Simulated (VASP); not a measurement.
# SnTe4C3 (P4/mmm) in VASP: single point with r2SCAN

Aim: the single point of SnTe4C3 with r2SCAN.

Program: VASP 6.6.1. These are calculated values, not measurements. Logs are shortened: lines on timing, memory, paths and dates and some standing lists are left out, and cuts for length are marked.

## 1. The cell of the first run

It takes space group P4/mmm (No. 123, tetragonal). Conventional cell: a = 4.281 Å, b = 4.281 Å, c = 12.131 Å, α = 90.00°, β = 90.00°, γ = 90.00°. Around Sn (site symmetry 4/mmm) lie 6 Te at 3.00 to 3.03 Å. Te (site symmetry 4mm) has 1 Sn at 3.00 Å and 5 C at 3.03 to 3.07 Å as nearest neighbours. Te (site symmetry 4/mmm) is surrounded by 4 Sn at 3.03 Å and 2 C at 3.03 Å. Te (site symmetry 4/mmm) has 6 C at 3.03 to 3.04 Å as nearest neighbours. C (site symmetry 4mm) is surrounded by 6 Te at 3.03 to 3.04 Å. C (site symmetry 4/mmm) is surrounded by 6 Te at 3.03 to 3.07 Å.

The cell comes from a database or a generator and needn't be the stable form of this composition.

## 2. Single point, r2SCAN (Pb replaced by C, lengths x 0.888, strained and moved within the space group)

Input file POSCAR:

```
SnTe4C3
1.0
    4.2807594258      0.0000000000      0.0000000000
    0.0000000000      4.2807594258      0.0000000000
    0.0000000000      0.0000000000     12.1311266381
Sn Te C
1 4 3
Direct
    0.0000000000      0.0000000000      0.0000000000
    0.0000000000      0.0000000000      0.2470706500
    0.5000000000      0.5000000000      0.0000000000
    0.0000000000      0.0000000000      0.7529293500
    0.5000000000      0.5000000000      0.5000000000
    0.5000000000      0.5000000000      0.7503884700
    0.0000000000      0.0000000000      0.5000000000
    0.5000000000      0.5000000000      0.2496115300
```

Input file INCAR.step1:

```
  ALGO = Normal
  EDIFF = 1E-4
  ENCUT = 520
  GGA = PE
  ISMEAR = 0
  LASPH = T
  LCHARG = F
  LREAL = F
  LWAVE = T
  NBANDS = 35
  NELM = 100
  PREC = Accurate
  SIGMA = 0.1
```

Input file INCAR.step2:

```
  ALGO = Normal
  EDIFF = 1E-6
  ENCUT = 520
  ISIF = 2
  ISMEAR = 0
  ISTART = 1
  LASPH = T
  LCHARG = F
  LMIXTAU = T
  LREAL = F
  LWAVE = F
  METAGGA = R2SCAN
  NBANDS = 35
  NELM = 100
  PREC = Accurate
  SIGMA = 0.1
```

Input file KPOINTS:

```
k-points
0
Gamma
  4 4 2
```

Potentials or basis: VASP PAW PBE potentials, release 64 (Sn_d, Te, C).

The run is started by

```sh
$ cat potpaw_PBE.64/Sn_d/POTCAR potpaw_PBE.64/Te/POTCAR potpaw_PBE.64/C/POTCAR > POTCAR
$ cp INCAR.step1 INCAR
$ mpirun -np 1 vasp_std > vasp.out
$ cp INCAR.step2 INCAR
$ mpirun -np 1 vasp_std > vasp.out
```

OUTCAR:

```text
EDIFF = 1E-6
   ENCUT = 520
   ISIF = 2
   ISMEAR = 0
   ISTART = 1
   LASPH = T
   LREAL = F
   METAGGA = R2SCAN
   NELM = 100
   PREC = Accurate

 ion  position               nearest neighbor table
   1  0.000  0.000  0.000-   2 3.00   4 3.00   3 3.03   3 3.03   3 3.03   3 3.03
   2  0.000  0.000  0.247-   1 3.00
   3  0.500  0.500  0.000-   1 3.03   1 3.03   1 3.03   1 3.03
   4  0.000  0.000  0.753-   1 3.00
   5  0.500  0.500  0.500-
   6  0.500  0.500  0.750-
   7  0.000  0.000  0.500-
   8  0.500  0.500  0.250-

  LATTYP: Found a simple tetragonal cell.
 ALAT       =     4.2807594258
 C/A-ratio  =     2.8338725519

  Lattice vectors:

 A1 = (   4.2807594258,   0.0000000000,   0.0000000000)
 A2 = (   0.0000000000,   4.2807594258,   0.0000000000)
 A3 = (   0.0000000000,   0.0000000000,  12.1311266381)

Analysis of symmetry for initial positions (statically):
=====================================================================
 Subroutine PRICEL returns:
 Original cell was already a primitive cell.

 Routine SETGRP: Setting up the symmetry group for a
 simple tetragonal supercell.

 Subroutine GETGRP returns: Found 16 space group operations
 (whereof 16 operations were pure point group operations)
 out of a pool of 16 trial point group operations.

The static configuration has the point symmetry D_4h.

Analysis of symmetry for dynamics (positions and initial velocities):
=====================================================================
 Subroutine PRICEL returns:
 Original cell was already a primitive cell.

 Routine SETGRP: Setting up the symmetry group for a
 simple tetragonal supercell.

 Subroutine GETGRP returns: Found 16 space group operations
 (whereof 16 operations were pure point group operations)
 out of a pool of 16 trial point group operations.

The dynamic configuration has the point symmetry D_4h.

 Subroutine INISYM returns: Found 16 space group operations
 (whereof 16 operations are pure point group operations),
 and found     1 'primitive' translations

----------------------------------------------------------------------------------------

                                     Primitive cell

  volume of cell :     222.3017

  direct lattice vectors                    reciprocal lattice vectors
     4.280759426  0.000000000  0.000000000     0.233603410  0.000000000  0.000000000
     0.000000000  4.280759426  0.000000000     0.000000000  0.233603410  0.000000000
     0.000000000  0.000000000 12.131126638     0.000000000  0.000000000  0.082432574

  length of vectors
     4.280759426  4.280759426 12.131126638     0.233603410  0.233603410  0.082432574

  position of ions in fractional coordinates (direct lattice)
     0.000000000  0.000000000  0.000000000
     0.000000000  0.000000000  0.247070650
     0.500000000  0.500000000  0.000000000
     0.000000000  0.000000000  0.752929350
     0.500000000  0.500000000  0.500000000
     0.500000000  0.500000000  0.750388470
     0.000000000  0.000000000  0.500000000
     0.500000000  0.500000000  0.249611530

  ion indices of the primitive-cell ions
   primitive index   ion index
                 1           1
                 2           2
                 3           3
                 4           4
                 5           5
                 6           6
                 7           7
                 8           8

----------------------------------------------------------------------------------------

 KPOINTS: k-points

Automatic generation of k-mesh.
 Grid dimensions read from file:
 generate k-points for:    4    4    2

 Generating k-lattice:

  Cartesian coordinates                     Fractional coordinates (reciprocal lattice)
     0.058400853  0.000000000  0.000000000     0.250000000  0.000000000  0.000000000
     0.000000000  0.058400853  0.000000000     0.000000000  0.250000000  0.000000000
     0.000000000  0.000000000  0.041216287     0.000000000  0.000000000  0.500000000

  Length of vectors
     0.058400853  0.058400853  0.041216287

  Shift w.r.t. Gamma in fractional coordinates (k-lattice)
     0.000000000  0.000000000  0.000000000

 Subroutine IBZKPT returns following result:
 ===========================================

 Found     12 irreducible k-points:

 Following reciprocal coordinates:
            Coordinates               Weight
  0.000000  0.000000  0.000000      1.000000
  0.250000  0.000000  0.000000      4.000000
  0.500000  0.000000  0.000000      2.000000
  0.250000  0.250000  0.000000      4.000000
  0.500000  0.250000  0.000000      4.000000
  0.500000  0.500000  0.000000      1.000000
  0.000000  0.000000  0.500000      1.000000
  0.250000  0.000000  0.500000      4.000000
  0.500000  0.000000  0.500000      2.000000
  0.250000  0.250000  0.500000      4.000000
  0.500000  0.250000  0.500000      4.000000
  0.500000  0.500000  0.500000      1.000000
   k-points           NKPTS =     12   k-points in BZ     NKDIM =     12   number of bands    NBANDS=     35
   number of dos      NEDOS =    301   number of ions     NIONS =      8
   total plane-waves  NPLWV =  92160
   dimension x,y,z NGX =    32 NGY =   32 NGZ =   90
   dimension x,y,z NGXF=    64 NGYF=   64 NGZF=  180
   ions per type =               1   4   3
   NGX,Y,Z   is equivalent  to a cutoff of  12.43, 12.43, 12.33 a.u.
   NGXF,Y,Z  is equivalent  to a cutoff of  24.85, 24.85, 24.67 a.u.
 SYSTEM =  unknown system
   PREC   = accura    normal or accurate (medium, high low for compatibility)
   ISTART =      1    job   : 0-new  1-cont  2-samecut
   ICHARG =      0    charge: 1-file 2-atom 10-const
   ISPIN  =      1    spin polarized calculation?
   LNONCOLLINEAR =      F non collinear calculations
   LSORBIT =      F    spin-orbit coupling
   LASPH  =      T    aspherical Exc in radial PAW
   ENCUT  =  520.0 eV  38.22 Ry    6.18 a.u.   7.96  7.96 22.56*2*pi/ulx,y,z
   NELM   =    100;   NELMIN=  2; NELMDL=  0     # of ELM steps
   EDIFF  = 0.1E-05   stopping-criterion for ELM
   LREAL  =      F    real-space projection
   EDIFFG = 0.1E-04   stopping-criterion for IOM
   NSW    =      0    number of steps for IOM
   IBRION =     -1    ionic relax: 0-MD 1-quasi-New 2-CG
   NFREE  =      0    steps in history (QN), initial steepest desc. (CG)
   ISIF   =      2    stress and relaxation
   ISYM   =      2    0-nonsym 1-usesym 2-fastsym
   POTIM  = 0.5000    time-step for ionic-motion
   TEBEG  =    0.0;   TEEND  =   0.0 temperature during run
   PSTRESS=    0.0 pullay stress
   NELECT =      50.0000    total number of electrons
   NUPDOWN=      -1.0000    fix difference up-down
   EMIN   =  10.00;   EMAX   =-10.00  energy-range for DOS
   EFERMI =   0.00;   METHOD = LEGACY
   ISMEAR =     0;   SIGMA  =   0.10  broadening in eV -4-tet -1-fermi 0-gaus
   EFERMI_NEDOS =   21; number of points for ismear=-14 and -15
   IALGO  =     38    algorithm
   IMIX   =      4    mixing-type and parameters
     AMIX     =   0.40;   BMIX     =  1.00
     AMIX_MAG =   1.60;   BMIX_MAG =  1.00
  volume/ion in A,a.u.               =      27.79       187.52
  Fermi-wavevector in a.u.,A,eV,Ry     =   0.995598  1.881407 13.486297  0.991215
  Thomas-Fermi vector in A             =   2.127629
   LORBIT       =      0    0 simple, 1 ext, 2 COOP (PROOUT), +10 PAW based schemes
   METAGGA = R2SCAN    functional components
   LHFCALC =     F    Hartree Fock is set to
   AEXX    =    0.0000 exact exchange contribution
   IVDW    =     0    specifies the selected vdW correction
   LEPSILON=     F    determine dielectric tensor
   LRPA    =     F    only Hartree local field effects (RPA)
 non-spin polarized calculation
 Gauss-broadening in eV      SIGMA  =   0.10
  energy-cutoff  :      520.00
  volume of cell :      222.30
 maximum number of plane-waves:      6024
 NGX is ok and might be reduce to    32
   NGX = 15   NGY = 15   NGZ = 45

 number of electron      50.0000018 magnetization

 Free energy of the ion-electron system (eV)
  ---------------------------------------------------
  ext. energy  EPLUGINS =         0.00000000
  ---------------------------------------------------
  free energy    TOTEN  =      -138.61145987 eV

  energy without entropy =     -138.57767845  energy(sigma->0) =     -138.59456916

 E-fermi :   3.8487     XC(G=0):  -9.5214

 val. band max:        3.8480451268   @ k =   0.5000   0.0000   0.0000
 cond. band min:       3.8553692177   @ k =   0.5000   0.2500   0.0000
 fundamental gap:      0.0073240910
 Fermi energy:         3.8487368041

 k-point     1 :       0.0000    0.0000    0.0000
  band No.  band energies     occupation
      1     -18.3976      2.00000
      2     -18.3836      2.00000
      3     -18.3831      2.00000
      4     -18.3363      2.00000
      5     -18.3363      2.00000
      6      -9.0176      2.00000
[... 27 lines left out ...]
     34       6.7309      0.00000
     35       7.6081      0.00000

 k-point     2 :       0.2500    0.0000    0.0000
  band No.  band energies     occupation
      1     -18.4038      2.00000
      2     -18.3825      2.00000
      3     -18.3750      2.00000
      4     -18.3384      2.00000
      5     -18.3361      2.00000
      6      -8.6167      2.00000
[... 27 lines left out ...]
     34       6.5215      0.00000
     35       7.2522      0.00000

 k-point     3 :       0.5000    0.0000    0.0000
  band No.  band energies     occupation
      1     -18.4100      2.00000
      2     -18.3816      2.00000
      3     -18.3666      2.00000
      4     -18.3405      2.00000
      5     -18.3360      2.00000
      6      -7.8035      2.00000
[... 27 lines left out ...]
     34       5.5054      0.00000
     35       5.5356      0.00000

 k-point     4 :       0.2500    0.2500    0.0000
  band No.  band energies     occupation
      1     -18.4111      2.00000
      2     -18.3756      2.00000
      3     -18.3727      2.00000
      4     -18.3382      2.00000
      5     -18.3379      2.00000
      6      -8.2432      2.00000
[... 27 lines left out ...]
     34       6.7246      0.00000
     35       6.9827      0.00000

 k-point     5 :       0.5000    0.2500    0.0000
  band No.  band energies     occupation
      1     -18.4184      2.00000
      2     -18.3738      2.00000
      3     -18.3651      2.00000
      4     -18.3400      2.00000
      5     -18.3378      2.00000
      6      -7.5295      2.00000
[... 27 lines left out ...]
     34       6.7340      0.00000
     35       8.5794      0.00000

 k-point     6 :       0.5000    0.5000    0.0000
  band No.  band energies     occupation
      1     -18.4268      2.00000
      2     -18.3683      2.00000
      3     -18.3614      2.00000
      4     -18.3395      2.00000
      5     -18.3395      2.00000
      6      -7.2030      2.00000
[... 27 lines left out ...]
     34       7.3145      0.00000
     35       8.3754      0.00000

 k-point     7 :       0.0000    0.0000    0.5000
  band No.  band energies     occupation
      1     -18.3976      2.00000
      2     -18.3836      2.00000
      3     -18.3831      2.00000
      4     -18.3363      2.00000
      5     -18.3363      2.00000
      6      -8.9810      2.00000
[... 27 lines left out ...]
     34       6.7662      0.00000
     35       7.6142      0.00000

 k-point     8 :       0.2500    0.0000    0.5000
  band No.  band energies     occupation
      1     -18.4038      2.00000
      2     -18.3825      2.00000
      3     -18.3750      2.00000
      4     -18.3384      2.00000
      5     -18.3361      2.00000
      6      -8.5804      2.00000
[... 27 lines left out ...]
     34       6.5008      0.00000
     35       7.2311      0.00000

 k-point     9 :       0.5000    0.0000    0.5000
  band No.  band energies     occupation
      1     -18.4100      2.00000
      2     -18.3816      2.00000
      3     -18.3666      2.00000
      4     -18.3405      2.00000
      5     -18.3360      2.00000
      6      -7.7950      2.00000
[... 27 lines left out ...]
     34       5.6011      0.00000
     35       5.9046      0.00000

 k-point    10 :       0.2500    0.2500    0.5000
  band No.  band energies     occupation
      1     -18.4111      2.00000
      2     -18.3756      2.00000
      3     -18.3727      2.00000
      4     -18.3382      2.00000
      5     -18.3379      2.00000
      6      -8.2057      2.00000
[... 27 lines left out ...]
     34       6.7167      0.00000
     35       6.9996      0.00000

 k-point    11 :       0.5000    0.2500    0.5000
  band No.  band energies     occupation
      1     -18.4184      2.00000
      2     -18.3738      2.00000
      3     -18.3651      2.00000
      4     -18.3400      2.00000
      5     -18.3378      2.00000
      6      -7.5184      2.00000
[... 27 lines left out ...]
     34       6.4561      0.00000
     35       8.1587      0.00000

 k-point    12 :       0.5000    0.5000    0.5000
  band No.  band energies     occupation
      1     -18.4268      2.00000
      2     -18.3683      2.00000
      3     -18.3614      2.00000
      4     -18.3395      2.00000
      5     -18.3395      2.00000
      6      -7.1864      2.00000
[... 27 lines left out ...]
     34       7.3113      0.00000
     35       8.5493      0.00000

------------------------ aborting loop because EDIFF is reached ----------------------------------------

  FORCE on cell =-STRESS in cart. coord.  units (eV):
  Direction    XX          YY          ZZ          XY          YZ          ZX
  --------------------------------------------------------------------------------------
  -------------------------------------------------------------------------------------
  Total      -14.5000387    -14.5000387    -15.4962796      0.0000000      0.0000000     -0.0000000
  in kB     -104.5049747   -104.5049747   -111.6851023      0.0000000      0.0000000     -0.0000000
  external PRESSURE =    -106.8983506 kB  Pullay stress =       0.0000000 kB

 VOLUME and BASIS-vectors are now :
 -----------------------------------------------------------------------------
  energy-cutoff  :      520.00
  volume of cell :      222.30
      direct lattice vectors                 reciprocal lattice vectors
     4.280759426  0.000000000  0.000000000     0.233603410  0.000000000  0.000000000
     0.000000000  4.280759426  0.000000000     0.000000000  0.233603410  0.000000000
     0.000000000  0.000000000 12.131126638     0.000000000  0.000000000  0.082432574

 POSITION                                       TOTAL-FORCE (eV/Angst)
 -----------------------------------------------------------------------------------
      0.00000      0.00000      0.00000         0.000000      0.000000      0.000000
      0.00000      0.00000      2.99725         0.000000     -0.000000      0.861829
      2.14038      2.14038      0.00000         0.000000      0.000000      0.000000
      0.00000      0.00000      9.13388         0.000000      0.000000     -0.861829
      2.14038      2.14038      6.06556         0.000000      0.000000      0.000000
      2.14038      2.14038      9.10306        -0.000000      0.000000     -0.146288
      0.00000      0.00000      6.06556         0.000000      0.000000      0.000000
      2.14038      2.14038      3.02807         0.000000     -0.000000      0.146288
 -----------------------------------------------------------------------------------
    total drift:                                0.000000     -0.000000     -0.000000

  FREE ENERGIE OF THE ION-ELECTRON SYSTEM (eV)
  ---------------------------------------------------
  free  energy   TOTEN  =      -138.6114598692 eV

  energy  without entropy=     -138.5776784517  energy(sigma->0) =     -138.59456916
```

Wall time 3.2 min (1 thread of Intel Xeon Platinum 8488C (Sapphire Rapids), shared host); peak memory 0.37 GiB.

What came out:

* Free energy: -138.6115 eV
* Pressure: -10.7 GPa
* Largest force: 0.862 eV/Å
* Band gap on the k mesh: none (metal or under the smearing width)

Forces in eV/Å, atoms in the order of the input:
```
Sn   0.000  0.000  0.000
Te   0.000  0.000  0.862
Te   0.000  0.000  0.000
Te   0.000  0.000 -0.862
Te   0.000  0.000  0.000
C    0.000  0.000 -0.146
C    0.000  0.000  0.000
C    0.000  0.000  0.146
```

Stress tensor (GPa, compression positive):
```
-10.45   0.00   0.00
  0.00 -10.45   0.00
  0.00   0.00 -11.17
```

Levels at points of the mesh, in eV from the Fermi level:
| k point | band 22 | band 23 | band 24 | band 25 | band 26 | band 27 | band 28 | band 29 |
| --- | --- | --- | --- | --- | --- | --- | --- | --- |
| (0.00, 0.00, 0.00) | -1.28 | -1.28 | -1.26 | -1.25 | 1.35 | 1.36 | 2.36 | 2.36 |
| (0.50, 0.00, 0.00) | -0.40 | -0.27 | -0.27 | -0.14 | -0.10 | 0.00 | 0.02 | 0.27 |
| (0.50, 0.50, 0.00) | -2.69 | -2.63 | -0.32 | 0.10 | 0.15 | 0.55 | 2.98 | 3.10 |
| (0.00, 0.00, 0.50) | -1.46 | -1.46 | -0.67 | -0.23 | 0.92 | 1.14 | 2.40 | 2.40 |
| (0.50, 0.00, 0.50) | -0.58 | -0.57 | -0.50 | -0.22 | 0.04 | 0.20 | 0.32 | 0.32 |
| (0.50, 0.50, 0.50) | -2.33 | -2.04 | -1.71 | -1.49 | 1.85 | 1.99 | 2.03 | 3.04 |

Caveat: the k mesh is coarse (spacing up to 0.37 Å⁻¹), so the values aren't converged; the PAW data sets were made with another functional, which shifts forces and pressure a little. The run has no spin-orbit coupling, so splittings on Te are missing.
